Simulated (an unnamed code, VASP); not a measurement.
# TiSe2: VASP beside the unnamed code, part 2 of 2

Wanted: the spread between two codes on one cell, functional and k mesh.  The cell comes out of the VASP series on this material, whose earlier steps may have relaxed, scaled or displaced it; both programs get it as it stands.

VASP 6.6.1 and the unnamed code.

So far: Set-up; VASP: band structure, HSE06.

**3. The unnamed code: band structure, HSE06**

Level of this step: the unnamed code beside VASP: Kohn-Sham DFT, plane waves, HSE06 (unnamed code).

The unnamed code runs on its default PAW (the set named soft_2) files.

The same cell, functional, mesh and smearing now go to the unnamed code, which takes its cutoff from its data sets.

input.yaml reads:

```yaml
crystal:
  lattice:
    - [3.5522165039, 0.0, 0.0]
    - [-1.7761082519, 3.0763097321, 0.0]
    - [0.0, 0.0, 6.2654175718]
  atoms:
    - { symbol: Ti, position: [0.0, 0.0, 0.0] }
    - { symbol: Se, position: [0.3333333333, 0.6666666667, 0.2433508538] }
    - { symbol: Se, position: [0.6666666667, 0.3333333333, 0.7566491462] }
hamiltonian:
  xc: { exchange: pbe, correlation: pbe, exx: { coeff: 0.25, omega: 0.2 } }
  pseudopotentials: { kind: paw }
kpoints:
  mp_grid: { grid: [5, 5, 3] }
  band_path:
    path:
      - [0.0, 0.0, 0.0]
      - [0.4, 0.0, 0.0]
      - [0.4, 0.2, 0.0]
      - [0.2, 0.2, 0.0]
      - [0.0, 0.0, 0.1]
      - [0.0, 0.0, 0.5]
      - [0.4, 0.0, 0.5]
      - [0.4, 0.2, 0.5]
      - [0.2, 0.2, 0.5]
      - [0.5, 0.0, 0.4]
      - [0.33333, 0.33333, 0.0]
      - [0.33333, 0.33333, 0.5]
    npoints: 1
scf:
  occupations: { method: gaussian, width: 0.05 }
  n_extra_bands: 7
output:
  forces: true
  stress: true
  eigenvalues: true
```

Launch:

```
$ dft run input.yaml --threads 4 --pin off --max-ram 9216MiB --backend cpu --events-out ev --progress --plain --runs-dir out
```

Numbers of over 12 decimals in the logs are rounded to 6 here.

What it wrote:

```text
Warning: output.stress: scf.convergence.dr2_threshold = 1e-7 eV (the SCF's general default) is looser than the 3e-10 eV advised for a printed stress (1e-10 eV for each atom of the cell: 3). What an SCF threshold leaves in a stress goes as its square root, and in the free energy as the threshold itself, and one threshold admits the most on a small cell: [figures from the program's tests cut] Set scf.convergence.dr2_threshold to 3e-10 eV or tighter. The threshold is an SCF's pass mark: one that does not reach it within its budget of iterations ends unconverged, or closes short of it on a stop that the run arms, and scf.convergence.dr2_threshold's page says what that costs each kind of run
Warning: output.stress: scf.exx.energy_threshold = 1e-6 eV is looser than the 3e-8 eV advised for a stress under a hybrid functional (1e-8 eV for each atom of the cell: 3). Every SCF of the exchange loop can meet its threshold on dr2 while the loop round them stops early: no threshold on dr2 bounds what that leaves in the stress. Set scf.exx.energy_threshold to 3e-8 eV or tighter. The threshold is the loop's pass mark: a loop that does not reach it within its budget of cycles ends unconverged, and scf.exx.energy_threshold's page has the law
scf.n_extra_bands = 7 over 22 filled bands (N_el = 44.0): the run solves 29 bands
Engine: dft, x86_64-unknown-linux-gnu
Pseudopotentials: kind: paw
Pseudopotential: Ti, paw, valence charge 12, recommended cutoff 420 eV (normal), Ti.paw
Pseudopotential: Se, paw, valence charge 16, recommended cutoff 420 eV (normal), Se.paw
Functional definition: unnamed
  parameter a_1 = 0.25
  parameter omega_1 = 0.2/angstrom
  exchange = pbe_x + (-a_1)*pbe_x_sr(omega_1) + a_1*exact_x_sr(omega_1)
  correlation = pbe_c
Crystal: 3 atoms, lattice volume = 68.467 Å³
Basis set: ecut = 420 eV, 1299 PW (Γ), exchange–correlation on 48×48×90 points (8 copies of the dense FFT grid, shifted against one another)
Bands: 29, of which v1, the nominal top of the filled ones, is band 22 counted from 1 (21 counted from 0)
Symmetry: 12 space group operations
Space group: P-3m1 (ITA 164), of the structure as read, at distance tolerance 4.1e-5 Å
k-points: 12 of 75
Non-local potential: Ti, projectors of the file, l = 0: 3, l = 1: 2, l = 2: 3, l = 3: 1
Non-local potential: Se, projectors of the file, l = 0: 2, l = 1: 2, l = 2: 3, l = 3: 1
PAW form: soft (Blöchl's): semilocal exchange-correlation on the pseudo side does not see the compensation charge
PAW frozen core: Ti, regenerated for the run's functional, and the local potential with it (the file was generated under x = pbe(κ = 0.804, μ = 0.219515), c = pbe(β = 0.066725))
PAW frozen core: Se, regenerated for the run's functional, and the local potential with it (the file was generated under x = pbe(κ = 0.804, μ = 0.219515), c = pbe(β = 0.066725))
PAW one-centre angular grid: Ti, 590 points (default); XC on 64 Gauss nodes
PAW one-centre angular grid: Se, 590 points (default); XC on 64 Gauss nodes
Initial density: superposition of atomic densities (neutral atoms: chi_scale 0, normalization atom), corrected by the library's trained network
Initial wavefunctions: pseudopotential atomic-orbital guess
Functional: x = pbe(κ = 0.804, μ = 0.219515), c = pbe(β = 0.066725), warm-up for x = pbe(κ = 0.804, μ = 0.219515) + 0.25 (exact − pbe) at short range (hse, ω = 0.2 Å⁻¹), c = pbe(β = 0.066725)
SCF iter   1: F=—  HF=-13441.156561 eV  |F-HF|=—  |Δ(HF+E_count)|=         —  Δρ=2.18e-3  dr2=3.92e-3  ethr=1.77e-3  ⟨swp⟩=6.8  Hψ=1321  notcnv=0
preconditioner: auto → none  [insulator: Δε(μ)=0.138 eV  Ē_g=8.535 eV  σ=0.050 eV  W_gap=0.95  n_scr=22 (ndim 8)  ℏωp=18.0 eV  f_vac=0.073  D(μ)=0.55/eV (n_scr^D=2)]
SCF iter   2: F=—  HF=-13441.159183 eV  |F-HF|=—  |Δ(HF+E_count)|=   2.62e-3  Δρ=3.85e-3  dr2=2.15e-2  ethr=8.90e-6  ⟨swp⟩=3.8  Hψ=931  notcnv=0
SCF iter   3: F=—  HF=-13441.157197 eV  |F-HF|=—  |Δ(HF+E_count)|=   1.99e-3  Δρ=1.49e-3  dr2=3.30e-3  ethr=8.90e-6  ⟨swp⟩=3.5  Hψ=884  notcnv=0
iter 4 solved again at ethr=3.79e-7 eV; its pass at ethr=7.49e-6 eV (dr2=1.67e-4 eV) is discarded
SCF iter   4: F=—  HF=-13441.156972 eV  |F-HF|=—  |Δ(HF+E_count)|=   2.25e-4  Δρ=4.16e-4  dr2=1.61e-4  ethr=3.79e-7  ⟨swp⟩=2.2  Hψ=1228  notcnv=0
SCF iter   5: F=—  HF=-13441.157007 eV  |F-HF|=—  |Δ(HF+E_count)|=   3.44e-5  Δρ=6.69e-5  dr2=1.90e-6  ethr=3.66e-7  ⟨swp⟩=2.9  Hψ=628  notcnv=0
SCF iter   6: F=—  HF=-13441.157010 eV  |F-HF|=—  |Δ(HF+E_count)|=   3.43e-6  Δρ=1.77e-5  dr2=2.53e-7  ethr=4.32e-9  ⟨swp⟩=4.0  Hψ=972  notcnv=0
SCF iter   7: F=-13441.157010 eV  HF=-13441.157010 eV  |F-HF|=5.27e-9  |Δ(HF+E_count)|=   1.54e-7  Δρ=4.74e-6  dr2=6.87e-9  ethr=5.75e-10  ⟨swp⟩=3.1  Hψ=683  notcnv=0
SCF 1 converged in 7 iterations: F = -13441.157010 eV  dr2 = 6.87e-9
  greatest PAW one-centre occupation: 1.000 electrons in one spin orbital (limit 2), on the Se atom at site 2 (counted from 0), in its partial waves of l = 2
Initial density: handed on by an earlier stage of this run
Initial wavefunctions: those handed on with the density
Functional: x = pbe(κ = 0.804, μ = 0.219515) + 0.25 (exact − pbe) at short range (hse, ω = 0.2 Å⁻¹), c = pbe(β = 0.066725)
[...]
SCF 2 stopped early in 14 iterations: F = -13443.748595 eV  dr2 = 6.50e-6
  Residual-converged pass: ⟨swp⟩=4.0  Hψ=1072  notcnv=0  max |occ|·‖R‖ = 6.5e-6 eV (tolerance 6.7e-6 eV)  dr2=6.68e-6  dr2_onsite=3.42e-7  max |Δocc| = 2.7e-7
hybrid outer 1: dexx = +5.457e-2 eV, tail = 3.46e-4 eV
Exchange kernel: α = 0.2500, screened, ω = 0.2000 Å⁻¹, Wigner–Seitz truncation, v(0) = 1122.2285 eV·Å³, q-mesh 5×5×3, nearest image of the exchange supercell L = 17.76 Å, pair-density grid 18×18×30, without the augmentation charges, whose exchange is taken in its separable form by FFT convolution over the k-point mesh (sized by the pseudopotential files, 24×24×45 at the most), smooth part of the exact exchange by density-matrix convolution
Frozen-core exchange: fock
[...]
preconditioner: auto → none  [insulator: Δε(μ)=0.069 eV  Ē_g=9.878 eV  σ=0.050 eV  W_gap=0.64  n_scr=22 (ndim 8)  ℏωp=18.0 eV  f_vac=0.077  D(μ)=1.24/eV (n_scr^D=2)]
SCF iter   2: F=—  HF=-13443.748410 eV  |F-HF|=—  |Δ(HF+E_count)|=   6.51e-6  Δρ=6.74e-5  dr2=4.44e-6  ethr=6.42e-9  ⟨swp⟩=4.0  Hψ=1148  notcnv=0
SCF iter   3: F=—  HF=-13443.748412 eV  |F-HF|=—  |Δ(HF+E_count)|=   2.46e-6  Δρ=1.06e-4  dr2=1.78e-5  ethr=6.42e-9  ⟨swp⟩=3.1  Hψ=723  notcnv=0  recentre
SCF iter   4: F=—  HF=-13443.748410 eV  |F-HF|=—  |Δ(HF+E_count)|=   2.49e-6  Δρ=2.64e-5  dr2=4.41e-7  ethr=6.42e-9  ⟨swp⟩=3.1  Hψ=708  notcnv=0
SCF iter   5: F=—  HF=-13443.748410 eV  |F-HF|=—  |Δ(HF+E_count)|=   2.31e-8  Δρ=4.52e-6  dr2=1.50e-8  ethr=9.42e-10  ⟨swp⟩=3.5  Hψ=708  notcnv=0  defer=2
SCF iter   6: F=—  HF=-13443.748410 eV  |F-HF|=—  |Δ(HF+E_count)|=   4.29e-9  Δρ=2.78e-6  dr2=2.11e-8  ethr=3.27e-11  ⟨swp⟩=4.2  Hψ=967  notcnv=0  defer=2
SCF iter   7: F=-13443.748410 eV  HF=-13443.748410 eV  |F-HF|=2.64e-10  |Δ(HF+E_count)|=   3.61e-9  Δρ=6.39e-7  dr2=3.77e-10  ethr=3.27e-11  ⟨swp⟩=3.2  Hψ=655  notcnv=0  defer=1
SCF 3 converged in 7 iterations: F = -13443.748410 eV  dr2 = 3.77e-10
  Residual-converged pass: ⟨swp⟩=4.0  Hψ=975  notcnv=0  max |occ|·‖R‖ = 2.6e-7 eV (tolerance 2.7e-7 eV)  dr2=3.97e-10  dr2_onsite=1.21e-10  max |Δocc| = 2.1e-12
hybrid outer 2: dexx = +3.158e-6 eV, tail = 7.62e-8 eV, Δε = 3.00e-3 eV (about 9.29e-5 eV left of the loop's levels), ΔF = 2.36e-2 eV/Å (tail 2.88e-3)
Exchange kernel: α = 0.2500, screened, ω = 0.2000 Å⁻¹, Wigner–Seitz truncation, v(0) = 1122.2285 eV·Å³, q-mesh 5×5×3, nearest image of the exchange supercell L = 17.76 Å, pair-density grid 18×18×30, without the augmentation charges, whose exchange is taken in its separable form by FFT convolution over the k-point mesh (sized by the pseudopotential files, 24×24×45 at the most), smooth part of the exact exchange by density-matrix convolution
Frozen-core exchange: fock
SCF iter   1: F=—  HF=-13443.748409 eV  |F-HF|=—  |Δ(HF+E_count)|=         —  Δρ=4.53e-6  dr2=2.85e-8  ethr=8.66e-10  ⟨swp⟩=6.2  Hψ=833  notcnv=0
preconditioner: auto → none  [insulator: Δε(μ)=0.068 eV  Ē_g=9.878 eV  σ=0.050 eV  W_gap=0.63  n_scr=22 (ndim 8)  ℏωp=18.0 eV  f_vac=0.077  D(μ)=1.26/eV (n_scr^D=2)]
SCF iter   2: F=—  HF=-13443.748409 eV  |F-HF|=—  |Δ(HF+E_count)|=   1.41e-8  Δρ=7.68e-6  dr2=8.50e-8  ethr=5.24e-11  ⟨swp⟩=3.7  Hψ=774  notcnv=0
SCF iter   3: F=—  HF=-13443.748409 eV  |F-HF|=—  |Δ(HF+E_count)|=   8.02e-9  Δρ=2.96e-6  dr2=1.04e-8  ethr=5.24e-11  ⟨swp⟩=3.1  Hψ=682  notcnv=0
SCF iter   4: F=-13443.748409 eV  HF=-13443.748409 eV  |F-HF|=4.73e-11  |Δ(HF+E_count)|=   1.02e-9  Δρ=5.07e-7  dr2=8.21e-11  ethr=2.13e-11  ⟨swp⟩=2.6  Hψ=626  notcnv=0  defer=6
SCF 4 converged in 4 iterations: F = -13443.748409 eV  dr2 = 8.21e-11
  Residual-converged pass: ⟨swp⟩=4.0  Hψ=960  notcnv=0  max |occ|·‖R‖ = 2.7e-7 eV (tolerance 2.7e-7 eV)  dr2=1.08e-10  dr2_onsite=2.32e-11  max |Δocc| = 1.1e-11
hybrid outer 3: dexx = +1.237e-8 eV, tail = 3.04e-10 eV, Δε = 2.19e-4 eV (about 1.80e-5 eV left of the loop's levels), ΔF = 9.97e-5 eV/Å (tail 1.13e-4)
NSCF: frozen V_eff on 12 k-points
hybrid SCF converged: 3 outer / 25 inner (+7 warm-up), last move |dexx| = 1.24e-8 eV, tail = 3.04e-10 eV
Stability not checked: this state was not tested for a lower state beside it, because the functional holds exact exchange (a hybrid, or Hartree-Fock), whose exchange loop this test does not read (fock_operator; see scf.lower_state_search)
Free energy (F): -13443.748409 eV
Frozen-core exchange: fock
Harris-Foulkes:  -13443.748409 eV  (|F-HF|=4.73e-11)
Internal energy: -13443.746839 eV  (E = F + TS)
E sigma→0 (E₀):  -13443.747624 eV
Entropy (-TS):   -0.001571 eV (-0.524 meV/atom)
Fermi energy:    9.045472 eV
--- Per-component energies (eV) ---
  E_band       = -1085.292970
  E_kinetic    = 507.021802
  E_local      = -6104.002572  (includes V_loc(G=0)·N_el)
  E_nonlocal   = -1189.823676
  E_hartree    = 2936.188743
  E_xc         = -246.808444
  E_vxc        = -255.862136  (∫ρ·V_xc dr)
  E_exx        = -176.753080  (= α·E_x^exact, valence–valence)
  E_paw        = -4749.797271  (= ΣΔE_a)
  E_vpaw       = 438.503474  (= ΣTr[D̂ρ^β])
  E_aug_tail   = -0.001092  (compensation charges beyond the density's cutoff)
  E_ewald      = -4417.457023
  E_core_change = -2.314228  (= ΣΔE_core)
  E_smearing   = -0.001571  (= −TS)
  E_closure    = 0.000002  (closes the sum)
  Σ components = -13443.748409   (vs F -13443.748409, Δ=-1.82e-12)
--- Forces (eV/Å), atoms counted from 1 ---
  atom   1  Ti     0.00000000     0.00000000     0.00000000
  atom   2  Se    -0.00000000    -0.00000000    -0.23213718
  atom   3  Se     0.00000000     0.00000000     0.23213718
  max |Σ_I F_I| component: 1.16e-18 eV/Å
--- Stress (GPa, compression-positive) ---
        0.122107       0.000000       0.000000
        0.000000       0.122107       0.000000
        0.000000       0.000000      -0.808296
  P = ⅓ Tr σ = -0.1880 GPa (-1.880 kbar)
--- Band table (eV; the first three rows and the last of 12) ---
  k-point 0: bands = [... 18 lower, 5.7464, 8.3559, 9.0246, 9.0246, 9.5891, 9.5891, 9.9811, 12.6272, ... 3 higher]
  k-point 1: bands = [... 18 lower, 5.7707, 6.6477, 8.9174, 8.9174, 9.5849, 9.5849, 10.4531, 12.7923, ... 3 higher]
  k-point 2: bands = [... 18 lower, 5.8371, 6.1808, 7.7355, 8.0767, 9.5868, 10.6106, 10.6306, 12.0197, ... 3 higher]
  k-point 11: bands = [... 18 lower, 5.0979, 5.4039, 5.8954, 6.3239, 10.0220, 10.7798, 10.9377, 11.8998, ... 3 higher]
```

Wall time 71 s (4 threads of Intel Xeon Platinum 8375C at 2.90GHz (Ice Lake), shared host); peak memory 1.3 GiB.

**4. Differences**

Known differences besides the PAW data sets themselves: exact exchange at q = 0 is treated differently, which shows on coarse meshes; VASP keeps PBE cores, the unnamed code makes them for the functional; the data sets hold 44 valence electrons in the unnamed code (default PAW (the set named soft_2) files) and 24 in VASP; the cutoff is 420 eV in the unnamed code and 400 eV in VASP; VASP takes a coarser grid for exact exchange (PRECFOCK = Fast). Total energies have different zeros and are not compared.

Forces (eV/Å; atoms numbered as in POSCAR):

| atom | unnamed code x, y, z | VASP x, y, z |
| --- | --- | --- |
| Ti1 | 0.000, 0.000, 0.000 | 0.000, 0.000, 0.000 |
| Se2 | 0.000, 0.000, -0.232 | 0.000, 0.000, -0.249 |
| Se3 | 0.000, 0.000, 0.232 | 0.000, 0.000, 0.249 |

The forces differ by 7.9 meV/Å r.m.s., which is 6.7 % of the r.m.s. force of 0.12 eV/Å (both taken over all components). Levels from 3 eV below to 2 eV above the Fermi level differ by 5 meV r.m.s. and 9 meV at most; each VASP level is matched to the nearest of the unnamed code, which flatters the figure a little.

**5. Outcome**

```
r.m.s. difference of levels near the Fermi level (band structure, HSE06) : 5.1 meV
r.m.s. force difference (band structure, HSE06)                          : 7.9 meV/Å
```

What this shows: The r.m.s. force difference is 7.9 meV/Å (band structure, HSE06), within the 12 meV/Å picked in this series as the mark of a large difference. Differences of this kind measure data sets and numerical settings, not the functional's error against experiment.

[Lines on the potential files, build, host, timing and source positions are cut from VASP's logs without a mark.]

[Logs are printed without paths, hosts, clocks, repeated set-up lines and the standing remarks that a program may print on its own settings, such as how far it seeks lower states.]

[Hosts, paths, dates, database ids (printed as entryN), source tags and the programs' standing remarks are cut or masked in the printed files.]
